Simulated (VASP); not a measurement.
# A VASP study of PrSc (rSCAN): structure first, properties next, part 2 of 5

What structure does PrSc take at this level, and what are its properties? The cell is invented: it takes the structure of a Materials Project entry for PrIn (space group 221 there), with some of its atoms replaced by other elements, volume scaled by an estimate. It may not be a known or stable phase.

VASP 6.6.1, plane waves and PAW; the level of theory is named at each step.

Still holding for the runs below: The cell holds one magnetic atom, so no antiferromagnetic order fits into it. The k-mesh is coarse for a metal. Without U or exact exchange the f electrons of Pr come out too delocalised, which can shrink the cell and pin f bands at the Fermi level.

So far, moment of the cell, from the last line of the log (μB): step 2 (rough relaxation of the start cell) 2.28. The relaxed cell has a = 3.927 Å (conventional setting).

**3. Full relaxation (rSCAN)**

Level of this step: rSCAN, spin-polarised from a ferromagnetic start (one magnetic atom a cell); plane waves and PAW (Pr, Sc_sv); invented cell (VASP).

Properties are meant for the cell that this level of theory prefers, so cell and atoms are relaxed first (ISIF = 3) until forces and stress are small; EDIFFG sets the threshold.

File INCAR:

```
SYSTEM = PrSc
PREC = Accurate
ENCUT = 440
EDIFF = 1E-06
NELM = 100
ISMEAR = 0
SIGMA = 0.05
LREAL = .FALSE.
ALGO = Normal
METAGGA = RSCAN
LASPH = .TRUE.
NBANDS = 19
ISPIN = 2
MAGMOM = 2 0
LMAXMIX = 6
LORBIT = 11
LWAVE = .FALSE.
LCHARG = .FALSE.
IBRION = 2
NSW = 60
ISIF = 3
EDIFFG = -0.01
```

File POSCAR:

```
PrSc
1.0
    3.9265568735      0.0000000000      0.0000000000
    0.0000000000      3.9265568735      0.0000000000
    0.0000000000      0.0000000000      3.9265568735
Pr Sc
1 1
Direct
    0.5000000000      0.5000000000      0.5000000000
    0.0000000000      0.0000000000      0.0000000000
```

File KPOINTS:

```
Automatic mesh
0
Gamma
5 5 5
0 0 0
```

The projector-augmented-wave data sets are Pr and Sc_sv (PBE family, release 64).

Launch:

```bash
> mpirun -np 1 vasp_std
```

The log of the run:

```text
[banner, memory and clock lines left out]
running    1 mpi-ranks, on    1 nodes
 distrk:  each k-point on    1 cores,    1 groups
 distr:  one band on    1 cores,    1 groups

 POSCAR found type information on POSCAR PrSc
 POSCAR found :  2 types and       2 ions
 [... a notice as in an earlier step ...]

 LDA part: xc-table for (None), standard interpolation
 POSCAR, INCAR and KPOINTS ok, starting setup
 FFT: planning ... GRIDC
 FFT: planning ... GRID_SOFT
 FFT: planning ... GRID
 WAVECAR not read
 entering main loop
       N       E                     dE             d eps       ncg     rms          rms(c)
DAV:   1     0.191865192001E+03    0.19187E+03   -0.90651E+03   824   0.185E+03
DAV:   2    -0.478557300703E+02   -0.23972E+03   -0.23498E+03  1032   0.490E+02
DAV:   3    -0.773640757613E+02   -0.29508E+02   -0.28068E+02  1214   0.163E+02
DAV:   4    -0.801035029755E+02   -0.27394E+01   -0.25932E+01  1471   0.483E+01
DAV:   5    -0.804975560438E+02   -0.39405E+00   -0.38345E+00  1189   0.106E+01    0.335E+01
DAV:   6    -0.102385882077E+03   -0.21888E+02   -0.40892E+02  1113   0.910E+01    0.762E+01
DAV:   7    -0.696912032061E+02    0.32695E+02   -0.85549E+01  1312   0.796E+01    0.318E+01
DAV:   8    -0.704979050264E+02   -0.80670E+00   -0.43057E+00  1343   0.170E+01    0.681E+00
DAV:   9    -0.712493080607E+02   -0.75140E+00   -0.30899E+00  1354   0.135E+01    0.834E+00
DAV:  10    -0.711167857944E+02    0.13252E+00   -0.44790E-01  1444   0.773E+00    0.492E+00
DAV:  11    -0.713113961251E+02   -0.19461E+00   -0.22653E+00  1298   0.130E+01    0.730E+00
DAV:  12    -0.711732020769E+02    0.13819E+00   -0.84414E-01  1396   0.680E+00    0.120E+00
DAV:  13    -0.711931397485E+02   -0.19938E-01   -0.28868E-02  1317   0.126E+00    0.115E+00
DAV:  14    -0.712026083833E+02   -0.94686E-02   -0.27682E-02  1335   0.179E+00    0.424E-01
DAV:  15    -0.712039490386E+02   -0.13407E-02   -0.59229E-03  1394   0.783E-01    0.411E-01
DAV:  16    -0.712042174615E+02   -0.26842E-03   -0.17500E-03  1330   0.338E-01    0.121E-01
DAV:  17    -0.712043605226E+02   -0.14306E-03   -0.78203E-04  1381   0.221E-01    0.364E-02
DAV:  18    -0.712045550730E+02   -0.19455E-03   -0.90953E-05  1336   0.826E-02    0.367E-02
DAV:  19    -0.712045469971E+02    0.80759E-05   -0.28777E-05  1309   0.468E-02    0.572E-02
DAV:  20    -0.712045867789E+02   -0.39782E-04   -0.63876E-05  1301   0.611E-02    0.217E-02
DAV:  21    -0.712045865457E+02    0.23316E-06   -0.35660E-06   989   0.163E-02
   1 F= -.71204587E+02 E0= -.71200387E+02  d E =-.712046E+02  mag=     2.3006
 curvature:   0.00 expect dE= 0.000E+00 dE for cont linesearch  0.000E+00
 trial: gam= 0.00000 g(F)=  0.000E+00 g(S)=  0.104E-02 ort = 0.000E+00 (trialstep = 0.100E+01)
 search vector abs. value=  0.104E-02
 bond charge predicted
       N       E                     dE             d eps       ncg     rms          rms(c)
DAV:   1    -0.713171473181E+02   -0.11256E+00   -0.88593E-01  1018   0.113E+01    0.611E+00
DAV:   2    -0.724938923004E+02   -0.11767E+01   -0.17512E+01  1186   0.294E+01    0.204E+01
DAV:   3    -0.711237591949E+02    0.13701E+01   -0.52305E+00  1365   0.288E+01    0.385E+00
DAV:   4    -0.711883953664E+02   -0.64636E-01   -0.21447E-01  1354   0.351E+00    0.226E+00
DAV:   5    -0.712023441684E+02   -0.13949E-01   -0.94632E-02  1341   0.244E+00    0.112E+00
DAV:   6    -0.712041382301E+02   -0.17941E-02   -0.68327E-03  1407   0.645E-01    0.562E-01
DAV:   7    -0.712050128678E+02   -0.87464E-03   -0.31753E-03  1202   0.381E-01    0.570E-01
DAV:   8    -0.712049165769E+02    0.96291E-04   -0.41855E-03  1477   0.608E-01    0.375E-01
DAV:   9    -0.712049306472E+02   -0.14070E-04   -0.52669E-04  1301   0.216E-01    0.190E-01
DAV:  10    -0.712050266980E+02   -0.96051E-04   -0.17920E-04  1351   0.791E-02    0.148E-01
DAV:  11    -0.712050095524E+02    0.17146E-04   -0.54756E-05  1173   0.657E-02    0.107E-01
DAV:  12    -0.712050429934E+02   -0.33441E-04   -0.45379E-05  1296   0.479E-02    0.893E-02
DAV:  13    -0.712050467425E+02   -0.37491E-05   -0.27178E-06   906   0.146E-02    0.709E-02
DAV:  14    -0.712050496872E+02   -0.29447E-05   -0.62549E-07   904   0.135E-02    0.613E-02
DAV:  15    -0.712050512428E+02   -0.15557E-05   -0.57147E-07   712   0.111E-02    0.502E-02
DAV:  16    -0.712050539133E+02   -0.26705E-05   -0.80902E-07   752   0.140E-02    0.333E-02
DAV:  17    -0.712050556911E+02   -0.17777E-05   -0.11343E-06   807   0.152E-02    0.163E-02
DAV:  18    -0.712050571595E+02   -0.14684E-05   -0.53129E-07   784   0.162E-02    0.833E-03
DAV:  19    -0.712050583896E+02   -0.12301E-05   -0.19573E-07   645   0.116E-02    0.591E-03
DAV:  20    -0.712050589411E+02   -0.55143E-06   -0.14136E-07   640   0.113E-02
   2 F= -.71205059E+02 E0= -.71200818E+02  d E =-.472395E-03  mag=     2.2914
 trial-energy change:   -0.000472  1 .order   -0.000582   -0.001037   -0.000126
 step:   1.1380(harm=  1.1380)  dis= 0.00000  next Energy=   -71.205177 (dE=-0.590E-03)
 reached required accuracy - stopping structural energy minimisation
```

Elapsed: 5.5 min, on 1 MPI rank of AMD EPYC 7R43, shared host; peak memory 0.16 GiB.

From OUTCAR (step 3):

```text
  LATTYP: Found a simple cubic cell.
 ALAT       =     3.9265568735

The static configuration has the point symmetry O_h .

 Found     10 irreducible k-points:

   dimension x,y,z NGX =    28 NGY =   28 NGZ =   28
   dimension x,y,z NGXF=    56 NGYF=   56 NGZF=   56

   ENCUT  =  440.0 eV  32.34 Ry    5.69 a.u.   6.72  6.72  6.72*2*pi/ulx,y,z

   NELECT =      24.0000    total number of electrons

 E-fermi :   5.0029

 spin component 1
 k-point     1 :       0.0000    0.0000    0.0000
  band No.  band energies     occupation
    ...
     10       3.4446      1.00000
     11       3.4447      1.00000
     12       4.8210      1.00000
     13       4.8245      1.00000
     14       4.8245      1.00000
     15       6.5974      0.00000
     16       6.5979      0.00000
     17       6.6783      0.00000
     18       6.6783      0.00000
     19       6.6816      0.00000

 k-point     2 :       0.2000    0.0000    0.0000
  band No.  band energies     occupation
    ...
     10       3.6998      1.00000
     11       3.8164      1.00000
     12       4.8212      1.00000
     13       4.8247      1.00000
     14       4.8715      0.99990
     15       6.4516      0.00000
     16       6.4518      0.00000
     17       6.5782      0.00000
     18       6.6422      0.00000
     19       6.7885      0.00000

 k-point     3 :       0.4000    0.0000    0.0000
  band No.  band energies     occupation
    ...
      9       2.4487      1.00000
     10       3.9434      1.00000
     11       4.1882      1.00000
     12       4.8398      1.00000
     13       4.8433      1.00000
     14       5.2031      0.00000
     15       6.3379      0.00000
     16       6.3384      0.00000
     17       6.4663      0.00000
     18       6.5056      0.00000
    ...

 k-point     4 :       0.2000    0.2000    0.0000
  band No.  band energies     occupation
    ...
     10       3.8431      1.00000
     11       4.1616      1.00000
     12       4.8227      1.00000
     13       4.8624      0.99996
     14       4.9143      0.99389
     15       6.1467      0.00000
     16       6.3038      0.00000
     17       6.4192      0.00000
     18       6.4427      0.00000
     19       6.6657      0.00000

  Total       -0.0145170     -0.0145170     -0.0145170     -0.0000000     -0.0000000     -0.0000000
  in kB       -0.3875432     -0.3875432     -0.3875432     -0.0000000     -0.0000000     -0.0000000
  external PRESSURE =      -0.3875432 kB  Pullay stress =       0.0000000 kB

  energy-cutoff  :      440.00
  volume of cell :       60.02
      direct lattice vectors                 reciprocal lattice vectors
     3.915216688  0.000000000 -0.000000000     0.255413705  0.000000000  0.000000000
    -0.000000000  3.915216688 -0.000000000     0.000000000  0.255413705  0.000000000
    -0.000000000 -0.000000000  3.915216688     0.000000000  0.000000000  0.255413705

 POSITION                                       TOTAL-FORCE (eV/Angst)
 -----------------------------------------------------------------------------------
      1.95761      1.95761      1.95761        -0.000000     -0.000000      0.000000
      0.00000      0.00000      0.00000         0.000000      0.000000      0.000000
 -----------------------------------------------------------------------------------
    total drift:                                0.000000      0.000000      0.000000

  FREE ENERGIE OF THE ION-ELECTRON SYSTEM (eV)
  ---------------------------------------------------
  free  energy   TOTEN  =       -71.2050589411 eV

  energy  without entropy=      -71.1965770794  energy(sigma->0) =      -71.20081801

 total charge
# of ion       s       p       d       f       tot
--------------------------------------------------
    1        2.009   5.315   0.544   2.223  10.091
    2        2.276   6.086   0.947   0.000   9.310
--------------------------------------------------
tot          4.285  11.401   1.491   2.223  19.401

 magnetization (x)
# of ion       s       p       d       f       tot
--------------------------------------------------
    1       -0.022  -0.084   0.041   2.178   2.112
    2       -0.005  -0.004  -0.077   0.000  -0.086
--------------------------------------------------
tot         -0.028  -0.088  -0.035   2.178   2.027

[... 3 parts as in an earlier step ...]

[... 11 further parts left out ...]
```

The steps of the relaxation:

| step | energy less that of the first step (eV) | largest force (eV/Å) | pressure (GPa) | volume (Å³) |
| --- | --- | --- | --- | --- |
| 1 | 0.0000 | 0.0000 | -0.32 | 60.54 |
| 2 | -0.0005 | 0.0000 | -0.04 | 60.02 |

| conventional cell, symmetrised | before | after | change |
| --- | --- | --- | --- |
| a (Å) | 3.927 | 3.915 | -0.3 % |
| b (Å) | 3.927 | 3.915 | -0.3 % |
| c (Å) | 3.927 | 3.915 | -0.3 % |
| volume (Å³/atom) | 30.27 | 30.01 | -0.9 % |

Final coordinates:

```
Pr Sc
1.0
     3.91522    0.00000    0.00000
     0.00000    3.91522    0.00000
     0.00000    0.00000    3.91522
Pr Sc
1 1
Direct
  0.50000 0.50000 0.50000
  0.00000 0.00000 0.00000
```

This step gave:

| Property | Result |
| --- | --- |
| free energy (TOTEN) | -71.2051 eV |
| energy at zero smearing | -71.2008 eV |
| Fermi energy | 5.003 eV |
| pressure | -0.03875 GPa |
| moment of the cell, from the last line of the log | 2.291 μB |
| SCF cycles over all ionic steps | 41 |

It ends with forces that vanish by symmetry and a pressure of -0.04 GPa.

(Continued in part 3 of 5.)

[Lines on the potential files, build, host, timing and source positions are cut from VASP's logs without a mark.]

[Logs are printed without paths, hosts, clocks, repeated set-up lines and the standing remarks that a program may print on its own settings, such as how far it seeks lower states.]

[Hosts, paths, dates, database ids (printed as entryN), source tags and the programs' standing remarks are cut or masked in the printed files.]

[A measured line is paired with the nearest computed mode of its activity, which favours agreement.]

[In band tables of VASP the shares of atoms and orbitals are scaled to a sum of 1 inside the atoms' spheres.]
